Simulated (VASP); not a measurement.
# Te2Au (C2/m) in VASP: single point with LDA

Aim: the single point of Te2Au with LDA.

All numbers are computed with VASP 6.6.1; they aren't measurements. Logs are shortened: lines on timing, memory, paths and dates and some standing lists are left out, and cuts for length are marked.

### 1 The cell of the first run

The structure is monoclinic, space group C2/m (No. 12). Conventional cell: a = 7.143 Å, b = 4.132 Å, c = 5.055 Å, α = 90.00°, β = 90.04°, γ = 90.00°. Within 3.7 Å of Te (site symmetry m) lie 3 Au at 2.77 to 2.80 Å and 3 Te at 3.19 to 3.23 Å. Within 3.7 Å of Au (site symmetry 2/m) lie 6 Te at 2.77 to 2.80 Å.

### 2 Single point, LDA

Input file INCAR:

```
SYSTEM = Te2Au
PREC = Accurate ; ENCUT = 520
EDIFF = 1E-6 ; ISMEAR = 0
SIGMA = 0.1 ; LREAL = .False.
LASPH = .True. ; NELM = 100
ALGO = Normal ; ISIF = 2
LWAVE = .False. ; LCHARG = .False.
GGA = CA ; NBANDS = 18
```

Input file KPOINTS:

```
Automatic mesh
0
Gamma
  8 8 6
  0 0 0
```

Input file POSCAR:

```
Te2Au
1.0
    3.5715260423     -2.0661175817      0.0023124770
    3.5715260423      2.0661175817      0.0023124770
   -0.0000792805      0.0000000000      5.0551023229
Te Au
2 1
Direct
    0.6697131377      0.6697131377      0.2884241402
    0.3302868623      0.3302868623      0.7115758598
    0.0000000000      0.0000000000      0.0000000000
```

Potentials or basis: VASP PAW LDA potentials, release 64 (Te, Au).

On the command line:

```console
$ cat potpaw_LDA.64/Te/POTCAR potpaw_LDA.64/Au/POTCAR > POTCAR
$ mpirun -np 1 vasp_std > vasp.out
```

OUTCAR:

```text
SYSTEM = Te2Au
   PREC = Accurate
   ENCUT = 520
   EDIFF = 1E-6
   ISMEAR = 0
   LREAL = .False.
   LASPH = .True.
   NELM = 100
   ISIF = 2
   GGA = CA

 ion  position               nearest neighbor table
   1  0.670  0.670  0.288-   3 2.77   3 2.80   3 2.80   2 3.19   2 3.19   2 3.23
   2  0.330  0.330  0.712-   3 2.77   3 2.80   3 2.80   1 3.19   1 3.19   1 3.23
   3  0.000  0.000  0.000-   1 2.77   2 2.77   1 2.80   1 2.80   2 2.80   2 2.80

  LATTYP: Found a base centered monoclinic cell.
 ALAT       =     7.1430535819
 B/A-ratio  =     0.5784970134
 C/A-ratio  =     0.7076948626
 COS(beta)  =    -0.0006317925

  Lattice vectors:

 A1 = (  -3.5715260423,   2.0661175817,  -0.0023124770)
 A2 = (  -3.5715260423,  -2.0661175817,  -0.0023124770)
 A3 = (  -0.0000792805,   0.0000000000,   5.0551023229)

Analysis of symmetry for initial positions (statically):
=====================================================================
 Subroutine PRICEL returns:
 Original cell was already a primitive cell.

 Routine SETGRP: Setting up the symmetry group for a
 base centered monoclinic supercell.

 Subroutine GETGRP returns: Found  4 space group operations
 (whereof  4 operations were pure point group operations)
 out of a pool of  4 trial point group operations.

The static configuration has the point symmetry C_2h.

Analysis of symmetry for dynamics (positions and initial velocities):
=====================================================================
 Subroutine PRICEL returns:
 Original cell was already a primitive cell.

 Routine SETGRP: Setting up the symmetry group for a
 base centered monoclinic supercell.

 Subroutine GETGRP returns: Found  4 space group operations
 (whereof  4 operations were pure point group operations)
 out of a pool of  4 trial point group operations.

The dynamic configuration has the point symmetry C_2h.

 Subroutine INISYM returns: Found  4 space group operations
 (whereof  4 operations are pure point group operations),
 and found     1 'primitive' translations

----------------------------------------------------------------------------------------

                                     Primitive cell

  volume of cell :      74.6051

  direct lattice vectors                    reciprocal lattice vectors
     3.571526042 -2.066117582  0.002312477     0.139996178 -0.241999780  0.000002196
     3.571526042  2.066117582  0.002312477     0.139996178  0.241999780  0.000002196
    -0.000079280  0.000000000  5.055102323    -0.000128084  0.000000000  0.197819930

  length of vectors
[... 79 lines left out ...]
   LNONCOLLINEAR =      F non collinear calculations
   LSORBIT =      F    spin-orbit coupling
   LASPH  =      T    aspherical Exc in radial PAW
   ENCUT  =  520.0 eV  38.22 Ry    6.18 a.u.   7.67  7.67  9.40*2*pi/ulx,y,z
   NELM   =    100;   NELMIN=  2; NELMDL= -5     # of ELM steps
   EDIFF  = 0.1E-05   stopping-criterion for ELM
   LREAL  =      F    real-space projection
   EDIFFG = 0.1E-04   stopping-criterion for IOM
   NSW    =      0    number of steps for IOM
   IBRION =     -1    ionic relax: 0-MD 1-quasi-New 2-CG
   NFREE  =      0    steps in history (QN), initial steepest desc. (CG)
   ISIF   =      2    stress and relaxation
   ISYM   =      2    0-nonsym 1-usesym 2-fastsym
   POTIM  = 0.5000    time-step for ionic-motion
   TEBEG  =    0.0;   TEEND  =   0.0 temperature during run
   PSTRESS=    0.0 pullay stress
   NELECT =      23.0000    total number of electrons
   NUPDOWN=      -1.0000    fix difference up-down
   EMIN   =  10.00;   EMAX   =-10.00  energy-range for DOS
   EFERMI =   0.00;   METHOD = LEGACY
   ISMEAR =     0;   SIGMA  =   0.10  broadening in eV -4-tet -1-fermi 0-gaus
   EFERMI_NEDOS =   21; number of points for ismear=-14 and -15
   IALGO  =     38    algorithm
   IMIX   =      4    mixing-type and parameters
     AMIX     =   0.40;   BMIX     =  1.00
     AMIX_MAG =   1.60;   BMIX_MAG =  1.00
  volume/ion in A,a.u.               =      24.87       167.82
  Fermi-wavevector in a.u.,A,eV,Ry     =   1.105931  2.089906 16.641045  1.223082
  Thomas-Fermi vector in A             =   2.242424
   LORBIT       =      0    0 simple, 1 ext, 2 COOP (PROOUT), +10 PAW based schemes
   GGA     = CA    functional components
   LHFCALC =     F    Hartree Fock is set to
   AEXX    =    0.0000 exact exchange contribution
   IVDW    =     0    specifies the selected vdW correction
   LEPSILON=     F    determine dielectric tensor
   LRPA    =     F    only Hartree local field effects (RPA)
 non-spin polarized calculation
 Gauss-broadening in eV      SIGMA  =   0.10
  energy-cutoff  :      520.00
  volume of cell :       74.61
 maximum number of plane-waves:      2036
   NGX = 15   NGY = 15   NGZ = 19

 number of electron      22.9999999 magnetization

 Free energy of the ion-electron system (eV)
  ---------------------------------------------------
  ext. energy  EPLUGINS =         0.00000000
  ---------------------------------------------------
  free energy    TOTEN  =       -12.37835024 eV

  energy without entropy =      -12.36705150  energy(sigma->0) =      -12.37270087

 E-fermi :   8.2307     XC(G=0): -10.7227

 val. band max:        8.2292036000   @ k =   0.5000  -0.0000   0.3333
 cond. band min:       8.2325542710   @ k =  -0.1250   0.1250   0.3333
 fundamental gap:      0.0033506709
 Fermi energy:         8.2307367933

 k-point     1 :       0.0000    0.0000    0.0000
  band No.  band energies     occupation
      1      -5.6330      2.00000
      2      -1.9715      2.00000
      3       1.5078      2.00000
      4       2.1692      2.00000
      5       2.2005      2.00000
      6       3.4205      2.00000
[... 481 lines left out ...]
      5       2.7140      2.00000
      6       3.1298      2.00000
[... 10 lines left out ...]
     17      15.3266      0.00000
     18      16.0503      0.00000

 [... further k-points ...]
[... 5 lines left out ...]
  --------------------------------------------------------------------------------------
  -------------------------------------------------------------------------------------
  Total        0.0740408      0.0573051      0.0667091      0.0000000      0.0000000     -0.0083655
  in kB        1.5900570      1.2306513      1.4326072      0.0000000      0.0000000     -0.1796520
  external PRESSURE =       1.4177718 kB  Pullay stress =       0.0000000 kB

 VOLUME and BASIS-vectors are now :
 -----------------------------------------------------------------------------
  energy-cutoff  :      520.00
  volume of cell :       74.61
      direct lattice vectors                 reciprocal lattice vectors
     3.571526042 -2.066117582  0.002312477     0.139996178 -0.241999780  0.000002196
     3.571526042  2.066117582  0.002312477     0.139996178  0.241999780  0.000002196
    -0.000079280  0.000000000  5.055102323    -0.000128084  0.000000000  0.197819930

 POSITION                                       TOTAL-FORCE (eV/Angst)
 -----------------------------------------------------------------------------------
      4.78377      0.00000      1.46111        -0.000588      0.000000      0.018249
      2.35920      0.00000      3.59862         0.000588      0.000000     -0.018249
      0.00000      0.00000      0.00000         0.000000      0.000000     -0.000000
 -----------------------------------------------------------------------------------
    total drift:                                0.000000     -0.000000     -0.000000

  FREE ENERGIE OF THE ION-ELECTRON SYSTEM (eV)
  ---------------------------------------------------
  free  energy   TOTEN  =       -12.3783502395 eV

  energy  without entropy=      -12.3670515031  energy(sigma->0) =      -12.37270087
```

OSZICAR:

```text
N       E                     dE             d eps       ncg     rms          rms(c)
DAV:   1     0.110138434920E+03    0.11014E+03   -0.96223E+03  4160   0.107E+03
DAV:   2    -0.813791095302E+01   -0.11828E+03   -0.11492E+03  5066   0.203E+02
DAV:   3    -0.129872787590E+02   -0.48494E+01   -0.47943E+01  4754   0.406E+01
DAV:   4    -0.130523926043E+02   -0.65114E-01   -0.65059E-01  5150   0.519E+00
DAV:   5    -0.130536869342E+02   -0.12943E-02   -0.12943E-02  4860   0.673E-01    0.144E+01
DAV:   6    -0.124555981360E+02    0.59809E+00   -0.39049E+00  4272   0.186E+01    0.104E+01
DAV:   7    -0.123903181471E+02    0.65280E-01   -0.34582E-01  4218   0.597E+00    0.466E+00
DAV:   8    -0.123805899999E+02    0.97281E-02   -0.33081E-02  4434   0.999E-01    0.102E+00
DAV:   9    -0.123784205822E+02    0.21694E-02   -0.61097E-03  4448   0.782E-01    0.368E-01
DAV:  10    -0.123783582261E+02    0.62356E-04   -0.73232E-04  4574   0.166E-01    0.823E-02
DAV:  11    -0.123783506485E+02    0.75775E-05   -0.60056E-05  4838   0.582E-02    0.418E-02
DAV:  12    -0.123783502395E+02    0.40908E-06   -0.83673E-06  4698   0.242E-02
   1 F= -.12378350E+02 E0= -.12372701E+02  d E =-.112987E-01
```

Run time: 3.5 min. Hardware: 1 thread of AMD EPYC 7R13, shared host; peak memory 0.25 GiB.

Results:

- Free energy: -12.3784 eV
- Pressure: 0.1 GPa
- Largest force: 0.018 eV/Å

Forces on the atoms (eV/Å):
```
Te  -0.001  0.000  0.018
Te   0.001  0.000 -0.018
Au   0.000  0.000  0.000
```

Caveat: spin-orbit coupling is left out, which moves the levels of the heavy elements.
